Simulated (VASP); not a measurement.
# HfOs (P4/mmm) in VASP: a series of runs

Runs on HfOs. Level: PBEsol. Tasks: single point.

Program: VASP 6.6.1. These are calculated values, not measurements. Logs are shortened: lines on timing, memory, paths and dates and some standing lists are left out, and cuts for length are marked.

**1. The cell of the first run**

Symmetry: P4/mmm, No. 123, tetragonal system. Conventional cell: a = 3.283 Å, b = 3.283 Å, c = 3.152 Å, α = 90.00°, β = 90.00°, γ = 90.00°. Within 3.7 Å of Hf (site symmetry 4/mmm) lie 8 Os at 2.81 Å and 6 Hf at 3.15 to 3.28 Å. Os (site symmetry 4/mmm) has 8 Hf at 2.81 Å and 6 Os at 3.15 to 3.28 Å within 3.7 Å.

**2. Single point, PBEsol**

INCAR

```
PREC = Accurate
ENCUT = 520
EDIFF = 1E-6
ISMEAR = 0
SIGMA = 0.15
LREAL = False
LASPH = True
NELM = 60
ALGO = Fast
ISIF = 2
LWAVE = False
LCHARG = False
GGA = PS
NBANDS = 16
```

KPOINTS

```
regular mesh
0
Gamma
  16 16 16
```

POSCAR

```
HfOs
1.0
    3.2833753773      0.0000000000      0.0000000000
    0.0000000000      3.2833753773      0.0000000000
    0.0000000000      0.0000000000      3.1520403622
Hf Os
1 1
Direct
    0.0000000000      0.0000000000      0.0000000000
    0.5000000000      0.5000000000      0.5000000000
```

Potentials or basis: VASP PAW PBE potentials, release 64 (Hf_pv, Os).

Launch:

```sh
cat potpaw_PBE.64/Hf_pv/POTCAR potpaw_PBE.64/Os/POTCAR > POTCAR
mpirun -np 1 vasp_std > vasp.out
```

OUTCAR:

```text
PREC = Accurate
   ENCUT = 520
   EDIFF = 1E-6
   ISMEAR = 0
   LREAL = False
   LASPH = True
   NELM = 60
   ISIF = 2
   GGA = PS

 ion  position               nearest neighbor table
   1  0.000  0.000  0.000-   2 2.81   2 2.81   2 2.81   2 2.81   2 2.81   2 2.81   2 2.81   2 2.81

   2  0.500  0.500  0.500-   1 2.81   1 2.81   1 2.81   1 2.81   1 2.81   1 2.81   1 2.81   1 2.81

  LATTYP: Found a simple tetragonal cell.
 ALAT       =     3.2833753773
 C/A-ratio  =     0.9600000000

  Lattice vectors:

 A1 = (   3.2833753773,   0.0000000000,   0.0000000000)
 A2 = (   0.0000000000,   3.2833753773,   0.0000000000)
 A3 = (   0.0000000000,   0.0000000000,   3.1520403622)

Analysis of symmetry for initial positions (statically):
=====================================================================
 Subroutine PRICEL returns:
 Original cell was already a primitive cell.

 Routine SETGRP: Setting up the symmetry group for a
 simple tetragonal supercell.

 Subroutine GETGRP returns: Found 16 space group operations
 (whereof 16 operations were pure point group operations)
 out of a pool of 16 trial point group operations.

The static configuration has the point symmetry D_4h.

Analysis of symmetry for dynamics (positions and initial velocities):
=====================================================================
 Subroutine PRICEL returns:
 Original cell was already a primitive cell.

 Routine SETGRP: Setting up the symmetry group for a
 simple tetragonal supercell.

 Subroutine GETGRP returns: Found 16 space group operations
 (whereof 16 operations were pure point group operations)
 out of a pool of 16 trial point group operations.

The dynamic configuration has the point symmetry D_4h.

 Subroutine INISYM returns: Found 16 space group operations
 (whereof 16 operations are pure point group operations),
 and found     1 'primitive' translations

----------------------------------------------------------------------------------------

                                     Primitive cell

  volume of cell :      33.9807

  direct lattice vectors                    reciprocal lattice vectors
     3.283375377  0.000000000  0.000000000     0.304564628  0.000000000  0.000000000
     0.000000000  3.283375377  0.000000000     0.000000000  0.304564628  0.000000000
     0.000000000  0.000000000  3.152040362     0.000000000  0.000000000  0.317254821

[... 81 lines left out ...]
   ENCUT  =  520.0 eV  38.22 Ry    6.18 a.u.   6.10  6.10  5.86*2*pi/ulx,y,z
   NELM   =     60;   NELMIN=  2; NELMDL= -5     # of ELM steps
   EDIFF  = 0.1E-05   stopping-criterion for ELM
   LREAL  =      F    real-space projection
   EDIFFG = 0.1E-04   stopping-criterion for IOM
   NSW    =      0    number of steps for IOM
   IBRION =     -1    ionic relax: 0-MD 1-quasi-New 2-CG
   NFREE  =      0    steps in history (QN), initial steepest desc. (CG)
   ISIF   =      2    stress and relaxation
   ISYM   =      2    0-nonsym 1-usesym 2-fastsym
   POTIM  = 0.5000    time-step for ionic-motion
   TEBEG  =    0.0;   TEEND  =   0.0 temperature during run
   PSTRESS=    0.0 pullay stress
   NELECT =      18.0000    total number of electrons
   NUPDOWN=      -1.0000    fix difference up-down
   EMIN   =  10.00;   EMAX   =-10.00  energy-range for DOS
   EFERMI =   0.00;   METHOD = LEGACY
   ISMEAR =     0;   SIGMA  =   0.15  broadening in eV -4-tet -1-fermi 0-gaus
   EFERMI_NEDOS =   21; number of points for ismear=-14 and -15
   IALGO  =     68    algorithm
   IMIX   =      4    mixing-type and parameters
     AMIX     =   0.40;   BMIX     =  1.00
     AMIX_MAG =   1.60;   BMIX_MAG =  1.00
  volume/ion in A,a.u.               =      16.99       114.66
  Fermi-wavevector in a.u.,A,eV,Ry     =   1.324610  2.503150 23.872671  1.754592
  Thomas-Fermi vector in A             =   2.454132
   LORBIT       =      0    0 simple, 1 ext, 2 COOP (PROOUT), +10 PAW based schemes
   GGA     = PS    functional components
   LHFCALC =     F    Hartree Fock is set to
   AEXX    =    0.0000 exact exchange contribution
   IVDW    =     0    specifies the selected vdW correction
   LEPSILON=     F    determine dielectric tensor
   LRPA    =     F    only Hartree local field effects (RPA)
 non-spin polarized calculation
 RMM-DIIS sequential band-by-band and
 Gauss-broadening in eV      SIGMA  =   0.15
  energy-cutoff  :      520.00
  volume of cell :       33.98
 maximum number of plane-waves:       932
   NGX = 13   NGY = 13   NGZ = 11

 number of electron      18.0000002 magnetization

 Free energy of the ion-electron system (eV)
  ---------------------------------------------------
  ext. energy  EPLUGINS =         0.00000000
  ---------------------------------------------------
  free energy    TOTEN  =       -24.10329973 eV

  energy without entropy =      -24.10004165  energy(sigma->0) =      -24.10167069

 E-fermi :   6.9116     XC(G=0): -12.8720

 val. band max:        6.8792521997   @ k =   0.5000   0.0625   0.4375
 cond. band min:       6.9170136480   @ k =   0.3750   0.0625   0.0625
 fundamental gap:      0.0377614483
 Fermi energy:         6.9115635991

 k-point     1 :       0.0000    0.0000    0.0000
  band No.  band energies     occupation
      1     -23.3702      2.00000
      2     -23.3702      2.00000
      3     -23.3207      2.00000
      4      -2.0944      2.00000
      5       1.5627      2.00000
      6       1.6726      2.00000
[... 433 lines left out ...]
      3     -23.3029      2.00000
      4       1.8053      2.00000
      5       2.2393      2.00000
      6       3.4445      2.00000
[... 8 lines left out ...]
     15      12.8134      0.00000
     16      20.4529      0.00000

 [... further k-points ...]

------------------------ aborting loop because EDIFF is reached ----------------------------------------

  FORCE on cell =-STRESS in cart. coord.  units (eV):
  Direction    XX          YY          ZZ          XY          YZ          ZX
  --------------------------------------------------------------------------------------
  -------------------------------------------------------------------------------------
  Total       -1.7216056     -1.7216056      0.8703213      0.0000000      0.0000000      0.0000000
  in kB      -81.1729648    -81.1729648     41.0352739      0.0000000      0.0000000      0.0000000
  external PRESSURE =     -40.4368853 kB  Pullay stress =       0.0000000 kB

 VOLUME and BASIS-vectors are now :
 -----------------------------------------------------------------------------
  energy-cutoff  :      520.00
  volume of cell :       33.98
      direct lattice vectors                 reciprocal lattice vectors
     3.283375377  0.000000000  0.000000000     0.304564628  0.000000000  0.000000000
     0.000000000  3.283375377  0.000000000     0.000000000  0.304564628  0.000000000
     0.000000000  0.000000000  3.152040362     0.000000000  0.000000000  0.317254821

 POSITION                                       TOTAL-FORCE (eV/Angst)
 -----------------------------------------------------------------------------------
      0.00000      0.00000      0.00000         0.000000      0.000000      0.000000
      1.64169      1.64169      1.57602         0.000000      0.000000      0.000000
 -----------------------------------------------------------------------------------
    total drift:                                0.000000      0.000000     -0.000000

  FREE ENERGIE OF THE ION-ELECTRON SYSTEM (eV)
  ---------------------------------------------------
  free  energy   TOTEN  =       -24.1032997267 eV

  energy  without entropy=      -24.1000416474  energy(sigma->0) =      -24.10167069
```

stdout:

```text
POSCAR found type information on POSCAR HfOs
 POSCAR found :  2 types and       2 ions
 scaLAPACK will be used
 -----------------------------------------------------------------------------
|                                                                             |
|                                                                             |
|     You enforced a specific xc type in the INCAR file but a different       |
|     I HOPE YOU KNOW WHAT YOU ARE DOING!                                     |
|                                                                             |
 -----------------------------------------------------------------------------

 LDA part: xc-table for (Slater+PW92), standard interpolation
 POSCAR, INCAR and KPOINTS ok, starting setup
 FFT: planning ... GRIDC
 FFT: planning ... GRID_SOFT
 FFT: planning ... GRID
 WAVECAR not read
 entering main loop
```

Wall time 1.8 min (1 thread of AMD EPYC 9R45 (Zen 5), shared host); peak memory 0.31 GiB.

What came out:

```
Free energy            : -24.1033 eV
Pressure               : -4.0 GPa
Band gap on the k mesh : zero (bands 9 and 10 overlap by 1.76 eV)
```

Caveat: the stress differs along the axes, from -8 to 4 GPa; the PAW data sets were made with another functional, which shifts forces and pressure a little; spin-orbit coupling is left out, which moves the levels of the heavy elements.

**3. Single point, PBEsol**

INCAR

```
PREC     = Accurate       # precision mode
ENCUT    = 520            # plane-wave cutoff, eV
EDIFF    = 1E-6           # SCF threshold, eV
ISMEAR   = 0              # smearing method
SIGMA    = 0.15           # smearing width, eV
LREAL    = F              # projectors in reciprocal space
LASPH    = T              # aspherical terms in the spheres
NELM     = 100            # most SCF steps
ALGO     = Fast           # electronic algorithm
ISIF     = 2              # what is computed and relaxed
LWAVE    = F              # write WAVECAR
LCHARG   = F              # write CHGCAR
GGA      = PS             # functional
NBANDS   = 16             # bands
```

KPOINTS

```
Automatic mesh
0
Gamma
  16 16 16
```

POSCAR

```
HfOs
1.0
    3.1867489275      0.0000000000      0.0000000000
    0.0000000000      3.1867489275      0.0000000000
    0.0000000000      0.0000000000      3.3460863739
Hf Os
1 1
Direct
    0.0000000000      0.0000000000      0.0000000000
    0.5000000000      0.5000000000      0.5000000000
```

Potentials or basis: VASP PAW PBE potentials, release 64 (Hf_pv, Os).

Launch:

```sh
cat potpaw_PBE.64/Hf_pv/POTCAR potpaw_PBE.64/Os/POTCAR > POTCAR
mpirun -np 1 vasp_std > vasp.out
```

Wall time 1.9 min (1 thread of AMD EPYC 9R45 (Zen 5), shared host); peak memory 0.31 GiB.

Results (log left out):

```
Free energy            : -24.0910 eV
Pressure               : -4.0 GPa
Band gap on the k mesh : zero (bands 9 and 10 overlap by 1.83 eV)
```

Stress tensor (GPa, compression positive):
```
  0.37   0.00   0.00
  0.00   0.37   0.00
  0.00   0.00 -12.73
```

Levels at points of the mesh, in eV from the Fermi level:
```csv
k point,band 7,band 8,band 9,band 10,band 11,band 12
"(0.00, 0.00, 0.00)",-1.66,-1.66,-1.18,2.16,2.88,6.08
"(0.50, 0.00, 0.00)",-1.96,-1.60,-0.83,-0.68,0.95,1.43
"(0.50, 0.50, 0.00)",-3.65,0.82,1.15,1.15,1.17,3.94
"(0.00, 0.00, 0.50)",-1.56,-1.56,-1.07,-0.41,0.50,1.73
"(0.50, 0.00, 0.50)",-3.09,0.08,0.79,0.80,0.92,2.98
"(0.50, 0.50, 0.50)",-2.25,-1.89,-1.89,0.42,0.89,4.34
```

Caveat: the stress differs along the axes, from -13 to 0 GPa; the PAW data sets were made with another functional, which shifts forces and pressure a little; spin-orbit coupling is left out, which moves the levels of the heavy elements.

The gap in the log of VASP goes by the Fermi energy; the results here count the filled bands.